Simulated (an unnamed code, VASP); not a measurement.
# Cross-check of MoP between VASP and the unnamed code

One calculation is typed for both programs; each brings its own data sets. How far apart do they land? The structure shown comes from an earlier run, which isn't shown and may have moved the atoms alone.

Method: plane waves, with VASP 6.6.1 beside it; PBE, in the unnamed code.

### 1. Set-up

The structure is hexagonal, space group P-6m2 (No. 187). Conventional cell: a = 3.244 Å, b = 3.244 Å, c = 3.193 Å, α = 90.00°, β = 90.00°, γ = 120.00°. Nearest to Mo lie 6 P at 2.46 Å. Nearest to P lie 6 Mo at 2.46 Å. Farther neighbours are not listed.

### 2. The unnamed code: elastic constants, PBE

The unnamed code runs on its default PAW (the set named soft_2) files.

Elastic constants are differences of stresses under small strains, so they test the stress and the mesh.

Input file input.yaml:

```yaml
crystal:
  lattice:
    - [3.2443438637, 0.0, 0.0]
    - [-1.6221719319, 2.8096842046, 0.0]
    - [0.0, 0.0, 3.1928497318]
  atoms:
    - { symbol: Mo, position: [0.0, 0.0, 0.0] }
    - { symbol: P, position: [0.3333333333, 0.6666666667, 0.5] }
kpoints:
  mp_grid: { grid: [18, 18, 16] }
hamiltonian:
  xc: pbe
scf:
  occupations: { method: fermi_dirac, width: 0.15 }
output:
  forces: true
  stress: true
  eigenvalues: true
elastic:
  mode: relaxed_ion
  amplitude: 0.01
```

On the command line:

```
$ dft run input.yaml --threads 8 --pin off --max-ram 14336MiB --backend cpu --events-out ev --progress --plain --runs-dir out
```

Numbers of over 12 decimals in the logs are rounded to 6 here.

What it wrote:

```text
band count auto-derived: 15 (N_el = 19.0; filled up to band 10; 14 by the electrons, moments and atoms)
Engine: dft, aarch64-unknown-linux-gnu
Pseudopotentials: kind: paw
Pseudopotential: Mo, paw, valence charge 14, recommended cutoff 420 eV (normal), Mo.paw
Pseudopotential: P, paw, valence charge 5, recommended cutoff 420 eV (normal), P.paw
Functional definition: PBE
  parameter kappa = 0.804
  parameter beta = 0.066725
  exchange = pbe_x(kappa = kappa, mu = beta*pi^2/3)
  correlation = pbe_c(beta = beta)
Crystal: 2 atoms, lattice volume = 29.105 Å³
Basis set: ecut = 420 eV, 575 PW (Γ), exchange–correlation on 48×48×48 points (8 copies of the dense FFT grid, shifted against one another)
Bands: 15, of which v1, the nominal top of the filled ones, is band 10 counted from 1 (9 counted from 0)
Symmetry: 12 space group operations
Space group: P-6m2 (ITA 187), of the structure as read, at distance tolerance 3.1e-5 Å
k-points: 333 of 5184 (time reversal used)
Non-local potential: Mo, projectors of the file, l = 0: 3, l = 1: 2, l = 2: 2, l = 3: 1
Non-local potential: P, projectors of the file, l = 0: 2, l = 1: 2, l = 2: 2
PAW form: soft (Blöchl's): semilocal exchange-correlation on the pseudo side does not see the compensation charge
PAW one-centre angular grid: Mo, 590 points (default); XC on 64 Gauss nodes
PAW one-centre angular grid: P, 110 points (default); XC on 64 Gauss nodes
Initial density: superposition of atomic densities (neutral atoms: chi_scale 0, normalization atom), corrected by the library's trained network
Initial wavefunctions: pseudopotential atomic-orbital guess
Functional: x = pbe(κ = 0.804, μ = 0.219515), c = pbe(β = 0.066725)
SCF iter   1: F=—  HF=-5713.096103 eV  |F-HF|=—  |Δ(HF+E_count)|=         —  Δρ=6.54e-3  dr2=4.99e-3  ethr=1.77e-3  ⟨swp⟩=5.2  Hψ=28844  notcnv=0
preconditioner: auto → none  [metal: Δε(μ)=0.012 eV  Ē_g=9.659 eV  σ=0.150 eV  W_gap=0.02  n_scr=8 (ndim 8)  ℏωp=22.8 eV  f_vac=0.000  D(μ)=0.82/eV (n_scr^D=8)  sad-step TF]
SCF iter   2: F=—  HF=-5713.097288 eV  |F-HF|=—  |Δ(HF+E_count)|=   1.19e-3  Δρ=3.90e-3  dr2=2.19e-3  ethr=2.63e-5  ⟨swp⟩=1.1  Hψ=7692  notcnv=0
SCF iter   3: F=—  HF=-5713.097927 eV  |F-HF|=—  |Δ(HF+E_count)|=   6.39e-4  Δρ=3.78e-4  dr2=3.02e-5  ethr=1.15e-5  ⟨swp⟩=2.2  Hψ=6900  notcnv=0
SCF iter   4: F=—  HF=-5713.097921 eV  |F-HF|=—  |Δ(HF+E_count)|=   6.02e-6  Δρ=7.28e-5  dr2=7.44e-7  ethr=1.59e-7  ⟨swp⟩=2.0  Hψ=7881  notcnv=0
SCF iter   5: F=—  HF=-5713.097922 eV  |F-HF|=—  |Δ(HF+E_count)|=   1.39e-6  Δρ=1.53e-5  dr2=4.62e-8  ethr=3.92e-9  ⟨swp⟩=2.3  Hψ=7831  notcnv=0
SCF iter   6: F=—  HF=-5713.097922 eV  |F-HF|=—  |Δ(HF+E_count)|=   1.74e-8  Δρ=2.34e-6  dr2=1.20e-9  ethr=2.43e-10  ⟨swp⟩=2.7  Hψ=6892  notcnv=0
SCF iter   7: F=—  HF=-5713.097922 eV  |F-HF|=—  |Δ(HF+E_count)|=  4.18e-11  Δρ=4.23e-7  dr2=4.45e-11  ethr=6.33e-12  ⟨swp⟩=2.6  Hψ=7721  notcnv=0
SCF iter   8: F=—  HF=-5713.097922 eV  |F-HF|=—  |Δ(HF+E_count)|=  5.46e-12  Δρ=3.43e-8  dr2=2.75e-13  ethr=2.34e-13 (applied; sched 1.00e-12)  ⟨swp⟩=2.8  Hψ=7910  notcnv=0
SCF iter   9: F=-5713.097922 eV  HF=-5713.097922 eV  |F-HF|=3.64e-12  |Δ(HF+E_count)|=  3.64e-12  Δρ=4.80e-9  dr2=3.58e-15  ethr=1.00e-12  ⟨swp⟩=4.0  Hψ=14829  notcnv=0
SCF 1 converged in 9 iterations: F = -5713.097922 eV  dr2 = 3.58e-15
  greatest PAW one-centre occupation: 0.998 electrons in one spin orbital (limit 2), on the Mo atom at site 0 (counted from 0), in its partial waves of l = 0
Crystal: 2 atoms, lattice volume = 28.523 Å³
Basis set: ecut = 420 eV, 559 PW (Γ), exchange–correlation on 48×48×48 points (8 copies of the dense FFT grid, shifted against one another)
Symmetry: 4 space group operations
k-points: 819 of 5184 (time reversal used)
Initial density: handed on by an earlier stage of this run
Initial wavefunctions: pseudopotential atomic-orbital guess (no wavefunctions were taken with the density)
iter 1 solved again at ethr=1.90e-3 eV; its pass at ethr=3.10e-3 eV (dr2=3.61e-1 eV) is discarded
[...]
preconditioner: auto → none  [metal: Δε(μ)=0.002 eV  Ē_g=9.884 eV  σ=0.150 eV  W_gap=0.00  n_scr=8 (ndim 8)  ℏωp=23.1 eV  f_vac=0.000  D(μ)=0.80/eV (n_scr^D=4)]
[...]
SCF 39 converged in 9 iterations: F = -5713.091841 eV  dr2 = 4.14e-20
relax step   3: F+E_penalty+E_count = -5713.09184089 eV  Δ(F+E_penalty+E_count) = -1.048e-8 eV  max|allowed force component| = 1.638e-6 eV/Å  Δτ_max = 0.0000 Å  (9 SCF iters, accepted)
[...]
SCF iter   5: F=—  HF=-5713.091841 eV  |F-HF|=—  |Δ(HF+E_count)|=  1.82e-12  Δρ=3.35e-8  dr2=1.22e-13  ethr=1.23e-15 (applied; sched 1.00e-12)  ⟨swp⟩=1.0  Hψ=20685  notcnv=0
iter 6 did not close the SCF: its close was put off for the readings that it lacked (scf_convergence_deferred on its scf_iter line)
SCF iter   6: F=-5713.091841 eV  HF=-5713.091841 eV  |F-HF|=0.00e0  |Δ(HF+E_count)|=  1.82e-12  Δρ=2.47e-8  dr2=6.63e-14  ethr=6.41e-16 (applied; sched 1.00e-12)  ⟨swp⟩=1.0  Hψ=20685  notcnv=0
iter 7 did not close the SCF: its close was put off for the readings that it lacked (scf_convergence_deferred on its scf_iter line)
SCF iter   7: F=-5713.091841 eV  HF=-5713.091841 eV  |F-HF|=0.00e0  |Δ(HF+E_count)|=  1.82e-12  Δρ=1.03e-8  dr2=1.13e-14  ethr=5.26e-16 (applied; sched 1.00e-12)  ⟨swp⟩=1.0  Hψ=20685  notcnv=0
iter 8 did not close the SCF: its close was put off for the readings that it lacked (scf_convergence_deferred on its scf_iter line)
SCF iter   8: F=-5713.091841 eV  HF=-5713.091841 eV  |F-HF|=0.00e0  |Δ(HF+E_count)|=    0.00e0  Δρ=3.13e-9  dr2=1.09e-15  ethr=5.26e-16 (applied; sched 1.00e-12)  ⟨swp⟩=1.0  Hψ=20685  notcnv=0
iter 9 did not close the SCF: its close was put off for the readings that it lacked (scf_convergence_deferred on its scf_iter line)
SCF iter   9: F=-5713.091841 eV  HF=-5713.091841 eV  |F-HF|=0.00e0  |Δ(HF+E_count)|=    0.00e0  Δρ=9.07e-10  dr2=8.94e-17  ethr=5.26e-16 (applied; sched 1.00e-12)  ⟨swp⟩=1.0  Hψ=20685  notcnv=0
SCF iter  10: F=-5713.091841 eV  HF=-5713.091841 eV  |F-HF|=2.73e-12  |Δ(HF+E_count)|=  1.82e-12  Δρ=1.05e-11  dr2=1.78e-20  ethr=1.00e-12  ⟨swp⟩=1.0  Hψ=46887  notcnv=0
SCF 40 converged in 10 iterations: F = -5713.091841 eV  dr2 = 1.78e-20
SCF converged after 9 iterations
Free energy (F): -5713.097922 eV
Harris-Foulkes:  -5713.097922 eV  (|F-HF|=3.64e-12)
Internal energy: -5713.037083 eV  (E = F + TS)
E sigma→0 (E₀):  -5713.067503 eV
Entropy (-TS):   -0.060839 eV (-30.419 meV/atom)
Fermi energy:    16.987413 eV
--- Per-component energies (eV) ---
  E_band       = -67.503936
  E_kinetic    = 516.570696
  E_local      = -1036.084170  (includes V_loc(G=0)·N_el)
  E_nonlocal   = 176.242304
  E_hartree    = 360.109281
  E_xc         = -247.210128
  E_vxc        = -292.824894  (∫ρ·V_xc dr)
  E_paw        = -3770.776229  (= ΣΔE_a)
  E_vpaw       = -151.626489  (= ΣTr[D̂ρ^β])
  E_aug_tail   = 0.000053  (compensation charges beyond the density's cutoff)
  E_ewald      = -1711.888891
  E_smearing   = -0.060839  (= −TS)
  E_closure    = 0.000000  (closes the sum)
  Σ components = -5713.097922   (vs F -5713.097922, Δ=0.00e0)
--- Forces (eV/Å), atoms counted from 1 ---
  atom   1  Mo    -0.00000000    -0.00000000    -0.00000000
  atom   2  P     -0.00000000    -0.00000000    -0.00000000
  max |Σ_I F_I| component: 9.25e-17 eV/Å
--- Stress (GPa, compression-positive) ---
        0.002116       0.000000      -0.000000
       -0.000000       0.002116      -0.000000
       -0.000000      -0.000000       0.003811
  P = ⅓ Tr σ = 0.0027 GPa (0.027 kbar)
--- Band table (eV; the first three rows and the last of 333) ---
  k-point 0: bands = [... 6 lower, 13.6863, 13.6863, 16.3254, 17.2458, 17.2458, 21.0412, 21.0412, 22.4353, ... 1 higher]
  k-point 1: bands = [... 6 lower, 13.7162, 13.7162, 16.2859, 17.0779, 17.0779, 21.1780, 21.1780, 22.4921, ... 1 higher]
  k-point 2: bands = [... 6 lower, 13.8025, 13.8025, 16.2529, 16.6750, 16.6750, 21.4181, 21.4181, 22.6506, ... 1 higher]
  k-point 332: bands = [... 6 lower, 11.3156, 13.7684, 15.7036, 18.4988, 20.1665, 21.0914, 21.2212, 21.8470, ... 1 higher]
--- Elastic constants: 3 strain directions × 4 members + reference (group order 12) ---
  dense FFT box of the reference and of every strained cell: 24×24×24
  strains applied: 11, 33, 23; error gains: componentwise 1.00 (the most a stress slope's error grows in a printed constant), spectral 1.41 (1 for all six strains in a standard setting)
  C = ∂σ_k/∂η_j (tension-positive GPa; Voigt order 11 22 33 23 13 12):
       334.822    119.470    152.574      0.000      0.000      0.000
       119.470    334.822    152.574     -0.000     -0.000      0.000
       152.579    152.579    476.769      0.000      0.000     -0.000
        -0.000      0.000      0.000    167.489     -0.000     -0.000
        -0.000      0.000     -0.000     -0.000    167.489      0.000
         0.000     -0.000      0.000     -0.000      0.000    107.676
  reference stress σ⁰ (GPa):     -0.002     -0.002     -0.004      0.000      0.000      0.000
  C* (energy form; C + prestress term) asymmetry max|C*_kj − C*_jk| = 3.256e-3 GPa — a small one proves nothing (zero by symmetry where the batch's group is 432, −43m or m−3m); a large one is finite-difference/SCF noise where every solve meets its electron count
  moduli (Voigt/Reuss/Hill, GPa): K = 221.74/213.20/217.47   G = 136.65/130.41/133.53   E = 332.53   ν = 0.245
  mechanically stable: yes (min eigenvalue of sym C = 107.68 GPa)
  strain η (Voigt 11):  stress-route row diagonal C_11 = 334.82 GPa, energy-path curvature d²(F+E_count+ΔE)/dδ²/Ω₀ = 334.82 GPa
    cells at ±δ against ±2δ: C11 334.99 and 335.49 GPa, apart by 0.15 % of the column's largest entry
         δ    σ_11 (GPa)             F (eV)   n_scf  n_hpsi   n_pw
    -2.000e-2      -7.1631       -5713.0851936      10  219284    573   relax 5 steps, max|allowed force component| 7.52e-9 eV/Å
    -1.000e-2      -3.4647       -5713.0948096      10  219337    581   relax 3 steps, max|allowed force component| 6.25e-6 eV/Å
     1.000e-2       3.2350       -5713.0949529      10  218077    599   relax 3 steps, max|allowed force component| 8.76e-6 eV/Å
     2.000e-2       6.2563       -5713.0862986      10  217976    601   relax 3 steps, max|allowed force component| 1.26e-5 eV/Å
  strain η (Voigt 33):  stress-route row diagonal C_33 = 476.77 GPa, energy-path curvature d²(F+E_count+ΔE)/dδ²/Ω₀ = 476.77 GPa
    cells at ±δ against ±2δ: C23 152.76 and 153.31 GPa, apart by 0.12 % of the column's largest entry
         δ    σ_33 (GPa)             F (eV)   n_scf  n_hpsi   n_pw
    -2.000e-2     -10.1136       -5713.0798954       8   94964    581   relax 0 steps, max|allowed force component| 9.25e-18 eV/Å
    -1.000e-2      -4.9143       -5713.0935001       4   81404    587   relax 0 steps, max|allowed force component| 1.85e-17 eV/Å
     1.000e-2       4.6225       -5713.0936844       4   81091    611   relax 0 steps, max|allowed force component| 2.78e-17 eV/Å
     2.000e-2       8.9681       -5713.0812976       7   81952    611   relax 0 steps, max|allowed force component| 1.85e-17 eV/Å
  strain η (Voigt 23):  stress-route row diagonal C_44 = 167.49 GPa, energy-path curvature d²(F+E_count+ΔE)/dδ²/Ω₀ = 167.49 GPa
    cells at ±δ against ±2δ: C44 167.43 and 167.26 GPa, apart by 0.10 % of the column's largest entry
         δ    σ_23 (GPa)             F (eV)   n_scf  n_hpsi   n_pw
    -2.000e-2      -3.3452       -5713.0918409      10  368324    589   relax 4 steps, max|allowed force component| 2.98e-5 eV/Å
    -1.000e-2      -1.6743       -5713.0964013      10  368485    591   relax 3 steps, max|allowed force component| 3.62e-7 eV/Å
     1.000e-2       1.6743       -5713.0964013      10  368558    591   relax 3 steps, max|allowed force component| 2.66e-6 eV/Å
     2.000e-2       3.3452       -5713.0918409      10  368538    589   relax 3 steps, max|allowed force component| 1.64e-6 eV/Å
```

Elapsed: 3.3 min, on 8 threads of Arm Neoverse V2, shared host; peak memory 1 GiB.

In the SCF lines HF is the Harris–Foulkes energy and dr2 the Hartree energy of the density residual, in eV; the loop may stop once dr2 is under the threshold and the program's other checks hold. Hψ counts applications of the Hamiltonian.

[end of part 1 of 2]

[Lines on the potential files, build, host, timing and source positions are cut from VASP's logs without a mark.]

[Logs are printed without paths, hosts, clocks, repeated set-up lines and the standing remarks that a program may print on its own settings, such as how far it seeks lower states.]

[Hosts, paths, dates, database ids (printed as entryN), source tags and the programs' standing remarks are cut or masked in the printed files.]

[VASP runs that did not converge can be left out without a line of their own.]
